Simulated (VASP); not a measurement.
# Quasiparticle energies of SnS in VASP, part 3 of 3

Wanted: how far GW moves the Kohn-Sham levels of SnS. The cell has space group Pnma. The start is a cell from a database of measured crystal structures.

VASP 6.6.1, plane waves and PAW; the level of theory is named at each step.

So far, quasiparticle gap on the mesh (eV): step 4 (G0W0, ENCUTGW 80, bands in the sums 320) 1.27.

**6. G0W0, ENCUTGW 110, bands in the sums 512**

This step: G0W0 on PBE; plane waves and PAW (Sn_d_GW, S_GW) (VASP 6.6.1).

ENCUTGW rises to 110 eV and the bands with it, to about the number of plane waves under that cutoff.

The input, INCAR:

```
SYSTEM = SnS
PREC = Accurate
ENCUT = 300
ISMEAR = 0
SIGMA = 0.01
LREAL = .FALSE.
GGA = PE
NBANDS = 512
ALGO = EVGW0
NELMGW = 1
ENCUTGW = 110
NOMEGA = 48
PRECFOCK = Fast
NBANDSGW = 48
LWAVE = .FALSE.
LCHARG = .FALSE.
```

The input, POSCAR:

```
SnS
1.0
   11.2000000000      0.0000000000      0.0000000000
    0.0000000000      3.9870000000      0.0000000000
    0.0000000000      0.0000000000      4.3340000000
Sn S
4 4
Direct
    0.1194000000      0.2500000000      0.1198000000
    0.3806000000      0.7500000000      0.6198000000
    0.6194000000      0.2500000000      0.3802000000
    0.8806000000      0.7500000000      0.8802000000
    0.8508000000      0.2500000000      0.4793000000
    0.6492000000      0.7500000000      0.9793000000
    0.3508000000      0.2500000000      0.0207000000
    0.1492000000      0.7500000000      0.5207000000
```

The input, KPOINTS:

```
Automatic mesh
0
Gamma
1 4 4
0 0 0
```

The projector-augmented-wave data sets are Sn_d_GW and S_GW (PBE family, release 64).

Launch:

```sh
> mpirun -np 8 vasp_std
```

The log of the run:

```text
[banner, memory and clock lines left out]
running    8 mpi-ranks, on    1 nodes
[...]
[... a notice as in an earlier step ...]

|                                                                             |
|           W    W    AA    RRRRR   N    N  II  N    N   GGGG   !!!           |
|           W    W   A  A   R    R  NN   N  II  NN   N  G    G  !!!           |
|           W    W  A    A  R    R  N N  N  II  N N  N  G       !!!           |
|           W WW W  AAAAAA  RRRRR   N  N N  II  N  N N  G  GGG   !            |
|           WW  WW  A    A  R   R   N   NN  II  N   NN  G    G                |
|           W    W  A    A  R    R  N    N  II  N    N   GGGG   !!!           |
|                                                                             |
|     The default for ENCUTGWSOFT is different in this version of VASP.       |
|     please manually set ENCUTGWSOFT =110 in the INCAR file.                 |
|                                                                             |

[...]
total number of BLAS operations       9687.67 Gflops
NQ=   5    0.0000    0.2500    0.2500,
|.........|.........|.........|.........|.........|.........|.........|.........
 performed       6066000 updates of chi_q(r,r)
 total number of BLAS operations      12524.75 Gflops
NQ=   6    0.0000    0.5000    0.2500,
|.........|.........|.........|.........|.........|.........|.........|.........
 performed       7358000 updates of chi_q(r,r)
 total number of BLAS operations      15088.69 Gflops
NQ=   7    0.0000    0.0000    0.5000,
|.........|.........|.........|.........|.........|.........|.........|.........
 performed       8404000 updates of chi_q(r,r)
 total number of BLAS operations      17422.74 Gflops
NQ=   8    0.0000    0.2500    0.5000,
|.........|.........|.........|.........|.........|.........|.........|.........
 performed       9696000 updates of chi_q(r,r)
 total number of BLAS operations      20261.39 Gflops
NQ=   9    0.0000    0.5000    0.5000,
|.........|.........|.........|.........|.........|.........|.........|.........
 performed      10742000 updates of chi_q(r,r)
 total number of BLAS operations      22255.18 Gflops
 resolving degeneracies of screened two electron integrals

 calculate QP shifts <psi_nk| G(iteration)W_0 |psi_nk>: iteration 1
 entering main loop
[key lines of the parts left out:]
E-fermi :   5.3179
```

Run time: 12 min. Hardware: 8 MPI ranks of Intel Xeon Platinum 8259CL at 2.50GHz (Skylake/Cascade Lake), shared host; peak memory 3.7 GiB; 79 min of CPU time.

Parts of OUTCAR (step 6):

```text
 QP shifts <psi_nk| G(iteration)W_0 |psi_nk>: iteration 1
 for sc-GW calculations column KS-energies equals QP-energies in previous step
 and V_xc(KS)=  KS-energies - (<T + V_ion + V_H > + <T+V_H+V_ion>^1  + <V_x>^1)
 k-point   1 :       0.0000    0.0000    0.0000
  band No.  KS-energies  QP-energies   sigma(KS)   V_xc(KS)     V^pw_x(r,r')   Z            occupation Imag(sigma)
    ...
     37       2.9931       2.6494     -13.4318     -12.9553     -15.6750       0.7211       2.0000       0.1386
     38       3.7052       3.3245     -12.6746     -12.1549     -14.3578       0.7324       2.0000       0.1336
     39       4.1158       3.7462     -12.9768     -12.4737     -14.6860       0.7346       2.0000       0.1173
     40       4.3736       4.0499     -13.0567     -12.6181     -14.5357       0.7380       2.0000       0.1123
     41       5.8294       5.8905      -9.9126      -9.9924      -6.0682       0.7674       0.0000      -0.0689
     42       7.8269       7.8520      -9.5778      -9.6107      -5.4864       0.7651       0.0000      -0.0940
     43       7.8740       7.9296      -9.7478      -9.8206      -5.5718       0.7639       0.0000      -0.0951
     44       7.9422       8.0818     -10.5159     -10.7006      -6.2974       0.7556       0.0000      -0.1045
    ...

[... 1 part as in an earlier step ...]

[... 2 further parts left out ...]
[key lines of the parts left out:]
E-fermi :   5.3179
```

The gap is now 1.317 eV, +49 meV against the GW run before. The mesh misses a band edge: at the starting level the path gave a gap 0.18 eV smaller. Spin-orbit coupling is left out.

**7. Empty bands**

This step: PBE; plane waves and PAW (Sn_d_GW, S_GW) (VASP 6.6.1).

The empty bands are made again, for the run that follows.

The input, INCAR:

```
SYSTEM = SnS
PREC = Accurate
ENCUT = 300
ISMEAR = 0
SIGMA = 0.01
LREAL = .FALSE.
GGA = PE
NBANDS = 728
ALGO = Exact
NELM = 1
LWAVE = .TRUE.
LCHARG = .FALSE.
LOPTICS = .TRUE.
NEDOS = 1000
CSHIFT = 0.1
```

POSCAR is that of step 6.

KPOINTS is that of step 6.

Launch:

```sh
> mpirun -np 8 vasp_std
```

The log of the run:

```text
[banner, memory and clock lines left out]
running    8 mpi-ranks, on    1 nodes
[...]
[... a notice as in an earlier step ...]

 LDA part: xc-table for (Slater+PW92), standard interpolation
 found WAVECAR, reading the header
  number of bands has changed, file:    52 present:   728
  trying to continue reading WAVECAR, but it might fail
 POSCAR, INCAR and KPOINTS ok, starting setup
[...]
reading WAVECAR
 random initialization beyond band           52
 the WAVECAR file was read successfully
 initial charge from wavefunction
 entering main loop
       N       E                     dE             d eps       ncg     rms          rms(c)
DIA:   1    -0.349217027004E+02   -0.34922E+02    0.00000E+00     0   0.000E+00
   1 F= -.34921703E+02 E0= -.34921703E+02  d E =-.254483E-56
 writing wavefunctions
 optical routines
 imaginary and real dielectric function
 recalculating local potential from charge density
 direction            1
 direction            2
 direction            3
```

Run time: 85 s. Hardware: 8 MPI ranks; peak memory 2.7 GiB.

Parts of OUTCAR (step 7):

```text
  Total        4.2047883      2.2726137      1.3721638      0.0000000      0.0000000      0.0000000
  in kB       34.8098021     18.8140826     11.3596088      0.0000000      0.0000000      0.0000000
  external PRESSURE =      21.6611645 kB  Pullay stress =       0.0000000 kB

 POSITION                                       TOTAL-FORCE (eV/Angst)
 -----------------------------------------------------------------------------------
      1.33728      0.99675      0.51921         0.020349      0.000000     -0.050253
      4.26272      2.99025      2.68621        -0.020349     -0.000000     -0.050253
      6.93728      0.99675      1.64779         0.020349      0.000000      0.050253
      9.86272      2.99025      3.81479        -0.020349      0.000000      0.050253
      9.52896      0.99675      2.07729         0.053022     -0.000000      0.069115
      7.27104      2.99025      4.24429        -0.053022     -0.000000      0.069115
      3.92896      0.99675      0.08971         0.053022     -0.000000     -0.069115
      1.67104      2.99025      2.25671        -0.053022      0.000000     -0.069115
 -----------------------------------------------------------------------------------
    total drift:                                0.000000     -0.000000      0.000000

  FREE ENERGIE OF THE ION-ELECTRON SYSTEM (eV)
  ---------------------------------------------------
  free  energy   TOTEN  =       -34.9217027004 eV

  energy  without entropy=      -34.9217027004  energy(sigma->0) =      -34.92170270

[... 1 part as in an earlier step ...]

[... 2 further parts left out ...]
[key lines of the parts left out:]
E-fermi :   4.9173
```

WAVECAR now holds 728 bands for 80 electrons.

**8. G0W0, ENCUTGW 140, bands in the sums 728**

This step: G0W0 on PBE; plane waves and PAW (Sn_d_GW, S_GW) (VASP 6.6.1).

ENCUTGW rises to 140 eV and the bands with it, to about the number of plane waves under that cutoff.

The input, INCAR:

```
SYSTEM = SnS
PREC = Accurate
ENCUT = 300
ISMEAR = 0
SIGMA = 0.01
LREAL = .FALSE.
GGA = PE
NBANDS = 728
ALGO = EVGW0
NELMGW = 1
ENCUTGW = 140
NOMEGA = 48
PRECFOCK = Fast
NBANDSGW = 48
LWAVE = .FALSE.
LCHARG = .FALSE.
```

POSCAR is that of step 7.

KPOINTS is that of step 7.

Launch:

```sh
> mpirun -np 8 vasp_std
```

The log of the run:

```text
[banner, memory and clock lines left out]
running    8 mpi-ranks, on    1 nodes
[...]
[... a notice as in an earlier step ...]

|                                                                             |
|           W    W    AA    RRRRR   N    N  II  N    N   GGGG   !!!           |
|           W    W   A  A   R    R  NN   N  II  NN   N  G    G  !!!           |
|           W    W  A    A  R    R  N N  N  II  N N  N  G       !!!           |
|           W WW W  AAAAAA  RRRRR   N  N N  II  N  N N  G  GGG   !            |
|           WW  WW  A    A  R   R   N   NN  II  N   NN  G    G                |
|           W    W  A    A  R    R  N    N  II  N    N   GGGG   !!!           |
|                                                                             |
|     The default for ENCUTGWSOFT is different in this version of VASP.       |
|     please manually set ENCUTGWSOFT =140 in the INCAR file.                 |
|                                                                             |

[...]
total number of BLAS operations      28689.90 Gflops
NQ=   5    0.0000    0.2500    0.2500,
|.........|.........|.........|.........|.........|.........|.........|.........
 performed       8734000 updates of chi_q(r,r)
 total number of BLAS operations      37164.76 Gflops
NQ=   6    0.0000    0.5000    0.2500,
|.........|.........|.........|.........|.........|.........|.........|.........
 performed      10593000 updates of chi_q(r,r)
 total number of BLAS operations      45003.74 Gflops
NQ=   7    0.0000    0.0000    0.5000,
|.........|.........|.........|.........|.........|.........|.........|.........
 performed      12102000 updates of chi_q(r,r)
 total number of BLAS operations      51404.39 Gflops
NQ=   8    0.0000    0.2500    0.5000,
|.........|.........|.........|.........|.........|.........|.........|.........
 performed      13961000 updates of chi_q(r,r)
 total number of BLAS operations      59243.37 Gflops
NQ=   9    0.0000    0.5000    0.5000,
|.........|.........|.........|.........|.........|.........|.........|.........
 performed      15470000 updates of chi_q(r,r)
 total number of BLAS operations      66000.53 Gflops
 resolving degeneracies of screened two electron integrals

 calculate QP shifts <psi_nk| G(iteration)W_0 |psi_nk>: iteration 1
 entering main loop
[key lines of the parts left out:]
E-fermi :   5.3179
```

Wall time 16 min (8 MPI ranks); peak memory 5.9 GiB.

Parts of OUTCAR (step 8):

```text
 QP shifts <psi_nk| G(iteration)W_0 |psi_nk>: iteration 1
 for sc-GW calculations column KS-energies equals QP-energies in previous step
 and V_xc(KS)=  KS-energies - (<T + V_ion + V_H > + <T+V_H+V_ion>^1  + <V_x>^1)
 k-point   1 :       0.0000    0.0000    0.0000
  band No.  KS-energies  QP-energies   sigma(KS)   V_xc(KS)     V^pw_x(r,r')   Z            occupation Imag(sigma)
    ...
     37       2.9931       2.5445     -13.5782     -12.9553     -15.6750       0.7202       2.0000       0.1112
     38       3.7052       3.2273     -12.8081     -12.1549     -14.3578       0.7315       2.0000       0.1144
     39       4.1158       3.6439     -13.1169     -12.4737     -14.6860       0.7338       2.0000       0.0978
     40       4.3736       3.9432     -13.2020     -12.6181     -14.5357       0.7371       2.0000       0.0948
     41       5.8294       5.8243      -9.9990      -9.9924      -6.0682       0.7672       0.0000      -0.0822
     42       7.8269       7.7945      -9.6531      -9.6107      -5.4864       0.7649       0.0000      -0.1003
     43       7.8740       7.8679      -9.8286      -9.8206      -5.5718       0.7636       0.0000      -0.1006
     44       7.9422       8.0032     -10.6198     -10.7006      -6.2974       0.7553       0.0000      -0.1078
    ...

[... 1 part as in an earlier step ...]

[... 2 further parts left out ...]
[key lines of the parts left out:]
E-fermi :   5.3179
```

The gap is now 1.354 eV, +37 meV against the GW run before. The mesh misses a band edge: at the starting level the path gave a gap 0.18 eV smaller. Spin-orbit coupling is left out.

**9. Summary**

This step: GW series: G0W0 on PBE; plane waves and PAW (VASP 6.6.1).

This step runs nothing: it gathers the runs above.

This step gave:

* gap extrapolated to a complete basis: 1.414 eV
* direct gap extrapolated to a complete basis: 1.840 eV

Cost is wall time times ranks on a shared host, with the step that makes the empty bands. GW runs:

| level | bands | ENCUTGW (eV) | NOMEGA | k mesh | starting gap (eV) | quasiparticle gap (eV) | direct gap (eV) | cost (core minutes) |
| --- | --- | --- | --- | --- | --- | --- | --- | --- |
| G0W0 | 320 | 80 | 48 | 1x4x4 | 1.023 | 1.268 | 1.667 | 71.35 |
| G0W0 | 512 | 110 | 48 | 1x4x4 | 1.023 | 1.317 | 1.727 | 110.8 |
| G0W0 | 728 | 140 | 48 | 1x4x4 | 1.023 | 1.354 | 1.767 | 135.5 |

**10. Results**

| Item | Value |
| --- | --- |
| G0W0 on PBE, 728 bands, ENCUTGW 140 eV, NOMEGA 48, mesh 1×4×4 | 1.023 → 1.354 eV |
| G0W0 on PBE, 320 bands, ENCUTGW 80 eV, NOMEGA 48, mesh 1×4×4 | 1.023 → 1.268 eV |
| gap at a complete basis (linear in ENCUTGW^-3/2) | 1.41 eV |

G0W0 gives a quasiparticle gap of 1.354 eV on the mesh, 0.33 eV over the PBE gap on the same mesh. On mesh and path the starting valence top lies at (0, 0, 0.429) and the conduction bottom at (0, 0.357, 0), so the starting gap is indirect. The GW mesh misses an edge: at the starting level the gap along the path is 0.18 eV smaller, and with that offset the quasiparticle gap would be about 1.18 eV. The steps of the series move the gap by +49, +37 meV; the last costs 1.2 times the one before. The last step lies outside a tolerance of 30 meV, picked for this account, and the last two together move the gap by +86 meV. Extrapolated from the last three points to a complete basis, the gap is 1.41 eV, +60 meV from the dearest run. The extrapolation removes the error of the response basis alone, at this mesh, ENCUT and data set. On a mesh this coarse the value is a test of cost more than a converged gap. The orbitals give an independent-particle dielectric component as large as 30 on this mesh, so the screening is unlikely to be converged. In Sn_d_GW the d shell is in the valence without all the semicore s and p states of the same shell; those stay frozen in the core, and how far that moves the GW gap wasn't tested here. Spin-orbit coupling is left out; with Sn in the cell it can split or shift band edges, by an amount that depends on which atoms form them and isn't tested here. Not tabulated here, as repeats of values shown or as unfit to read for their mesh, reference level or band range: eps2 curves (empty bands); eps1 curves and static values (empty bands); gaps (empty bands).

[Lines on the potential files, build, host, timing and source positions are cut from VASP's logs without a mark.]

[Logs are printed without paths, hosts, clocks, repeated set-up lines and the standing remarks that a program may print on its own settings, such as how far it seeks lower states.]

[Hosts, paths, dates, database ids (printed as entryN), source tags and the programs' standing remarks are cut or masked in the printed files.]

[Pressures printed for these runs are not shown converged in the cutoff: they can be off by several GPa and have the wrong sign.]

[In band tables of VASP the shares of atoms and orbitals are scaled to a sum of 1 inside the atoms' spheres.]
